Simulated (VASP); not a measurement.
# NaCl (P1) in VASP: single point with PBE

Aim: the single point of NaCl with PBE.

Everything below comes from runs of VASP 6.6.1. Logs are shortened: lines on timing, memory, paths and dates and some standing lists are left out, and cuts for length are marked.

### Step 1. The cell of the first run

The typed cell holds 16 atoms: a = 7.948 Å, b = 7.948 Å, c = 7.948 Å, α = 60.00°, β = 60.00°, γ = 60.00°.

### Step 2. Single point, PBE

The input, INCAR:

```
SYSTEM = NaCl
  ALGO = Normal
  EDIFF = 1E-7
  ENCUT = 520
  GGA = PE
  ISIF = 2
  ISMEAR = 0
  LASPH = .TRUE.
  LCHARG = .FALSE.
  LREAL = Auto
  LWAVE = .FALSE.
  NBANDS = 70
  NELM = 60
  PREC = Accurate
  SIGMA = 0.01
```

The input, KPOINTS:

```
k-points
0
G
  2 2 2
  0 0 0
```

The input, POSCAR:

```
NaCl
1.0
    0.0000000000      5.6200000000      5.6200000000
    5.6200000000      0.0000000000      5.6200000000
    5.6200000000      5.6200000000      0.0000000000
Na Cl
8 8
Direct
   -0.0034190232      0.0157900360     -0.0017854715
    0.5183807749     -0.0094855965      0.0020544177
    0.0050270920      0.4906754127      0.0000138175
    0.5044258595      0.4990394426     -0.0068376520
   -0.0039065217     -0.0020805801      0.5152494710
    0.4953125595     -0.0203407744      0.5287509052
   -0.0006498638      0.5183472946      0.4852439324
    0.5053423530      0.5042786140      0.4957751634
    0.2519308377      0.2517381003      0.2357845291
    0.7331790195      0.2470018771      0.2455673511
    0.2348199997      0.7477437053      0.2517017391
    0.7549173874      0.7546222552      0.2535269954
    0.2584777669      0.2518250764      0.7479015579
    0.7461716036      0.2599101817      0.7519710610
    0.2496681718      0.7550095260      0.7424223540
    0.7575321265      0.7345981593      0.7591498984
```

Potentials or basis: VASP PAW PBE potentials, release 64 (Na_pv, Cl).

Started as:

```
$ cat potpaw_PBE.64/Na_pv/POTCAR potpaw_PBE.64/Cl/POTCAR > POTCAR
$ mpirun -np 1 vasp_std > vasp.out
```

OUTCAR:

```text
SYSTEM = NaCl
   EDIFF = 1E-7
   ENCUT = 520
   GGA = PE
   ISIF = 2
   ISMEAR = 0
   LASPH = .TRUE.
   LREAL = Auto
   NELM = 60
   PREC = Accurate

 ion  position               nearest neighbor table
   1  0.997  0.016  0.998-  10 2.70
   2  0.518  0.991  0.002-
   3  0.005  0.491  0.000-   9 2.71
   4  0.504  0.499  0.993-  14 2.70  10 2.71
   5  0.996  0.998  0.515-  15 2.70
   6  0.495  0.980  0.529-  15 2.65
   7  0.999  0.518  0.485-  11 2.61  12 2.68
   8  0.505  0.504  0.496-
   9  0.252  0.252  0.236-   3 2.71
  10  0.733  0.247  0.246-   1 2.70   4 2.71
  11  0.235  0.748  0.252-   7 2.61
  12  0.755  0.755  0.254-   7 2.68
  13  0.258  0.252  0.748-
  14  0.746  0.260  0.752-   4 2.70
  15  0.250  0.755  0.742-   6 2.65   5 2.70
  16  0.758  0.735  0.759-

  LATTYP: Found a face centered cubic cell.
 ALAT       =    11.2400000000

  Lattice vectors:

 A1 = (   0.0000000000,   5.6200000000,   5.6200000000)
 A2 = (   5.6200000000,   0.0000000000,   5.6200000000)
 A3 = (   5.6200000000,   5.6200000000,   0.0000000000)

Analysis of symmetry for initial positions (statically):
=====================================================================
 Subroutine PRICEL returns:
 Original cell was already a primitive cell.

 Routine SETGRP: Setting up the symmetry group for a
 face centered cubic supercell.

 Subroutine GETGRP returns: Found  1 space group operations
 (whereof  1 operations were pure point group operations)
 out of a pool of 48 trial point group operations.

The static configuration has the point symmetry C_1 .

Analysis of symmetry for dynamics (positions and initial velocities):
=====================================================================
 Subroutine PRICEL returns:
 Original cell was already a primitive cell.

 Routine SETGRP: Setting up the symmetry group for a
 face centered cubic supercell.

 Subroutine GETGRP returns: Found  1 space group operations
 (whereof  1 operations were pure point group operations)
 out of a pool of 48 trial point group operations.

The dynamic configuration has the point symmetry C_1 .

 Subroutine INISYM returns: Found  1 space group operations
 (whereof  1 operations are pure point group operations),
 and found     1 'primitive' translations

----------------------------------------------------------------------------------------

                                     Primitive cell

  volume of cell :     355.0087

  direct lattice vectors                    reciprocal lattice vectors
     0.000000000  5.620000000  5.620000000    -0.088967972  0.088967972  0.088967972
     5.620000000  0.000000000  5.620000000     0.088967972 -0.088967972  0.088967972
     5.620000000  5.620000000  0.000000000     0.088967972  0.088967972 -0.088967972

  length of vectors
     7.947880221  7.947880221  7.947880221     0.154097047  0.154097047  0.154097047

  position of ions in fractional coordinates (direct lattice)
     0.996580977  0.015790036  0.998214529
     0.518380775  0.990514404  0.002054418
     0.005027092  0.490675413  0.000013817
     0.504425860  0.499039443  0.993162348
     0.996093478  0.997919420  0.515249471
     0.495312560  0.979659226  0.528750905
[... 8 lines left out ...]
     0.249668172  0.755009526  0.742422354
     0.757532127  0.734598159  0.759149898

  ion indices of the primitive-cell ions
   primitive index   ion index
                 1           1
                 2           2
                 3           3
                 4           4
                 5           5
                 6           6
[... 8 lines left out ...]
                15          15
                16          16

----------------------------------------------------------------------------------------

 KPOINTS: k-points

Automatic generation of k-mesh.
 Grid dimensions read from file:
 generate k-points for:    2    2    2

 Generating k-lattice:

  Cartesian coordinates                     Fractional coordinates (reciprocal lattice)
    -0.044483986  0.044483986  0.044483986     0.500000000  0.000000000  0.000000000
     0.044483986 -0.044483986  0.044483986     0.000000000  0.500000000  0.000000000
     0.044483986  0.044483986 -0.044483986     0.000000000  0.000000000  0.500000000

  Length of vectors
     0.077048523  0.077048523  0.077048523

  Shift w.r.t. Gamma in fractional coordinates (k-lattice)
     0.000000000  0.000000000  0.000000000

 Subroutine IBZKPT returns following result:
 ===========================================

 Found      8 irreducible k-points:

 Following reciprocal coordinates:
            Coordinates               Weight
  0.000000  0.000000  0.000000      1.000000
  0.500000  0.000000  0.000000      1.000000
  0.000000  0.500000  0.000000      1.000000
  0.000000  0.000000  0.500000      1.000000
  0.500000  0.500000  0.500000      1.000000
  0.500000  0.500000  0.000000      1.000000
  0.000000  0.500000  0.500000      1.000000
  0.500000  0.000000  0.500000      1.000000
   k-points           NKPTS =      8   k-points in BZ     NKDIM =      8   number of bands    NBANDS=     70
   number of dos      NEDOS =    301   number of ions     NIONS =     16
   total plane-waves  NPLWV = 216000
   dimension x,y,z NGX =    60 NGY =   60 NGZ =   60
   dimension x,y,z NGXF=   120 NGYF=  120 NGZF=  120
   ions per type =               8   8
   NGX,Y,Z   is equivalent  to a cutoff of  12.55, 12.55, 12.55 a.u.
   NGXF,Y,Z  is equivalent  to a cutoff of  25.10, 25.10, 25.10 a.u.
 SYSTEM =  NaCl
   PREC   = accura    normal or accurate (medium, high low for compatibility)
   ISTART =      0    job   : 0-new  1-cont  2-samecut
   ICHARG =      2    charge: 1-file 2-atom 10-const
   ISPIN  =      1    spin polarized calculation?
   LNONCOLLINEAR =      F non collinear calculations
   LSORBIT =      F    spin-orbit coupling
   LASPH  =      T    aspherical Exc in radial PAW
   ENCUT  =  520.0 eV  38.22 Ry    6.18 a.u.  14.78 14.78 14.78*2*pi/ulx,y,z
   NELM   =     60;   NELMIN=  2; NELMDL= -5     # of ELM steps
   EDIFF  = 0.1E-06   stopping-criterion for ELM
   LREAL  =      T    real-space projection
   EDIFFG = 0.1E-05   stopping-criterion for IOM
   NSW    =      0    number of steps for IOM
   IBRION =     -1    ionic relax: 0-MD 1-quasi-New 2-CG
   NFREE  =      0    steps in history (QN), initial steepest desc. (CG)
   ISIF   =      2    stress and relaxation
   ISYM   =      2    0-nonsym 1-usesym 2-fastsym
   POTIM  = 0.5000    time-step for ionic-motion
   TEBEG  =    0.0;   TEEND  =   0.0 temperature during run
   PSTRESS=    0.0 pullay stress
   NELECT =     112.0000    total number of electrons
   NUPDOWN=      -1.0000    fix difference up-down
   EMIN   =  10.00;   EMAX   =-10.00  energy-range for DOS
   EFERMI =   0.00;   METHOD = LEGACY
   ISMEAR =     0;   SIGMA  =   0.01  broadening in eV -4-tet -1-fermi 0-gaus
   EFERMI_NEDOS =   21; number of points for ismear=-14 and -15
   IALGO  =     38    algorithm
   IMIX   =      4    mixing-type and parameters
     AMIX     =   0.40;   BMIX     =  1.00
     AMIX_MAG =   1.60;   BMIX_MAG =  1.00
  volume/ion in A,a.u.               =      22.19       149.73
  Fermi-wavevector in a.u.,A,eV,Ry     =   1.114469  2.106040 16.898985  1.242040
  Thomas-Fermi vector in A             =   2.251064
   LORBIT       =      0    0 simple, 1 ext, 2 COOP (PROOUT), +10 PAW based schemes
   GGA     = PE    functional components
   LHFCALC =     F    Hartree Fock is set to
   AEXX    =    0.0000 exact exchange contribution
   IVDW    =     0    specifies the selected vdW correction
   LEPSILON=     F    determine dielectric tensor
   LRPA    =     F    only Hartree local field effects (RPA)
 non-spin polarized calculation
 Gauss-broadening in eV      SIGMA  =   0.01
  energy-cutoff  :      520.00
  volume of cell :      355.01
 maximum number of plane-waves:      9588
 NGX is ok and might be reduce to    60
   NGX = 29   NGY = 29   NGZ = 29

 number of electron     111.9999991 magnetization

 Free energy of the ion-electron system (eV)
  ---------------------------------------------------
  ext. energy  EPLUGINS =         0.00000000
  ---------------------------------------------------
  free energy    TOTEN  =       -53.95434159 eV

  energy without entropy =      -53.95434159  energy(sigma->0) =      -53.95434159

 E-fermi :  -0.4914     XC(G=0):  -8.2062

 val. band max:       -0.5951726791   @ k =   0.0000   0.0000   0.0000
 cond. band min:       4.4653373150   @ k =   0.0000   0.0000   0.0000
 fundamental gap:      5.0605099941
 Fermi energy:        -0.4914030872

 k-point     1 :       0.0000    0.0000    0.0000
  band No.  band energies     occupation
      1     -21.6111      2.00000
      2     -21.6094      2.00000
      3     -21.6067      2.00000
      4     -21.5573      2.00000
      5     -21.5523      2.00000
      6     -21.5486      2.00000
[... 60 lines left out ...]
     67       7.4354      0.00000
     68       9.8386      0.00000

 k-point     2 :       0.5000    0.0000    0.0000
  band No.  band energies     occupation
      1     -21.6100      2.00000
      2     -21.6086      2.00000
      3     -21.6063      2.00000
      4     -21.5578      2.00000
      5     -21.5516      2.00000
      6     -21.5484      2.00000
[... 60 lines left out ...]
     67       8.6487      0.00000
     68       8.6638      0.00000

 k-point     3 :       0.0000    0.5000    0.0000
  band No.  band energies     occupation
      1     -21.6104      2.00000
      2     -21.6090      2.00000
      3     -21.6061      2.00000
      4     -21.5545      2.00000
      5     -21.5509      2.00000
      6     -21.5470      2.00000
[... 344 lines left out ...]
     67       8.8503      0.00000
     68       8.8727      0.00000

 k-point     8 :       0.5000    0.0000    0.5000
  band No.  band energies     occupation
      1     -21.6101      2.00000
      2     -21.6088      2.00000
      3     -21.6061      2.00000
      4     -21.5545      2.00000
      5     -21.5501      2.00000
      6     -21.5471      2.00000
[... 60 lines left out ...]
     67       8.7862      0.00000
     68       8.8942      0.00000
 [bands above 68 left out]

------------------------ aborting loop because EDIFF is reached ----------------------------------------

  FORCE on cell =-STRESS in cart. coord.  units (eV):
  Direction    XX          YY          ZZ          XY          YZ          ZX
  --------------------------------------------------------------------------------------
  -------------------------------------------------------------------------------------
  Total        2.5926617      3.1246704      2.9284929     -0.0087548      0.0438646     -0.0144421
  in kB       11.7008524     14.1018425     13.2164803     -0.0395108      0.1979638     -0.0651783
  external PRESSURE =      13.0063917 kB  Pullay stress =       0.0000000 kB

 VOLUME and BASIS-vectors are now :
 -----------------------------------------------------------------------------
  energy-cutoff  :      520.00
  volume of cell :      355.01
      direct lattice vectors                 reciprocal lattice vectors
     0.000000000  5.620000000  5.620000000    -0.088967972  0.088967972  0.088967972
     5.620000000  0.000000000  5.620000000     0.088967972 -0.088967972  0.088967972
     5.620000000  5.620000000  0.000000000     0.088967972  0.088967972 -0.088967972

 POSITION                                       TOTAL-FORCE (eV/Angst)
 -----------------------------------------------------------------------------------
      5.69871     11.21075      5.68953        -0.119551      0.036948     -0.021492
      5.57824      2.92485      8.47999         0.104634     -0.157159     -0.107377
      2.75767      0.02833      2.78585         0.059442      0.033167     -0.021481
      8.38617      8.41645      5.63947         0.171124     -0.056774     -0.159419
      8.50401      8.49375     11.20635        -0.120590     -0.223351      0.101716
      8.47726      5.75524      8.28934        -0.023455     -0.219874      0.320324
[... 8 lines left out ...]
      8.41557      5.57555      5.64629         0.077954      0.090593     -0.160372
      8.39486      8.52375      8.38577         0.162624     -0.084392      0.114347
 -----------------------------------------------------------------------------------
    total drift:                                0.000825      0.001730      0.002548

  FREE ENERGIE OF THE ION-ELECTRON SYSTEM (eV)
  ---------------------------------------------------
  free  energy   TOTEN  =       -53.9543415917 eV

  energy  without entropy=      -53.9543415917  energy(sigma->0) =      -53.95434159
```

Run time: 6.1 min. Hardware: 1 thread of Intel Xeon 6975P-C (Granite Rapids), shared host; peak memory 0.5 GiB.

What came out:

| Property | Result |
| --- | --- |
| Free energy | -53.9543 eV |
| Pressure | 1.3 GPa |
| Largest force | 0.483 eV/Å |
| Band gap on the k mesh | 5.06 eV, direct |

Forces on the atoms (eV/Å):
```
Na  -0.120  0.037 -0.021
Na   0.105 -0.157 -0.107
Na   0.059  0.033 -0.021
Na   0.171 -0.057 -0.159
Na  -0.121 -0.223  0.102
Na  -0.023 -0.220  0.320
Na  -0.160  0.251 -0.253
Na  -0.076 -0.092 -0.077
Cl   0.127  0.151 -0.169
Cl   0.247  0.337  0.144
Cl   0.027  0.158  0.455
Cl  -0.130 -0.180 -0.141
Cl  -0.064 -0.018 -0.071
Cl  -0.282 -0.025  0.044
Cl   0.078  0.091 -0.160
Cl   0.163 -0.084  0.114
```

Stress tensor (GPa, compression positive):
```
 1.17  0.00 -0.01
 0.00  1.41  0.02
-0.01  0.02  1.32
```

Levels at points of the mesh, in eV from the valence-band top:
```tsv
k point	band 52	band 53	band 54	band 55	band 56	band 57	band 58	band 59	band 60	band 61
(0.00, 0.00, 0.00)	-0.31	-0.30	-0.04	-0.03	0.00	5.06	7.19	7.20	7.21	7.22
(0.50, 0.00, 0.00)	-0.41	-0.26	-0.21	-0.14	-0.09	6.48	6.57	7.95	8.00	8.07
(0.00, 0.50, 0.00)	-0.40	-0.26	-0.25	-0.12	-0.08	6.49	6.57	7.98	8.00	8.07
(0.00, 0.00, 0.50)	-0.39	-0.29	-0.26	-0.11	-0.08	6.48	6.57	7.94	8.02	8.07
(0.50, 0.50, 0.50)	-0.43	-0.21	-0.19	-0.16	-0.14	6.50	6.57	8.00	8.03	8.12
(0.50, 0.50, 0.00)	-0.37	-0.33	-0.30	-0.23	-0.19	6.99	7.06	8.01	8.05	8.24
(0.00, 0.50, 0.50)	-0.37	-0.32	-0.30	-0.27	-0.17	6.98	7.07	8.01	8.05	8.23
(0.50, 0.00, 0.50)	-0.40	-0.30	-0.29	-0.27	-0.19	7.01	7.03	7.92	8.13	8.18
```

Caveat: the k points lie up to 0.48 Å⁻¹ apart.
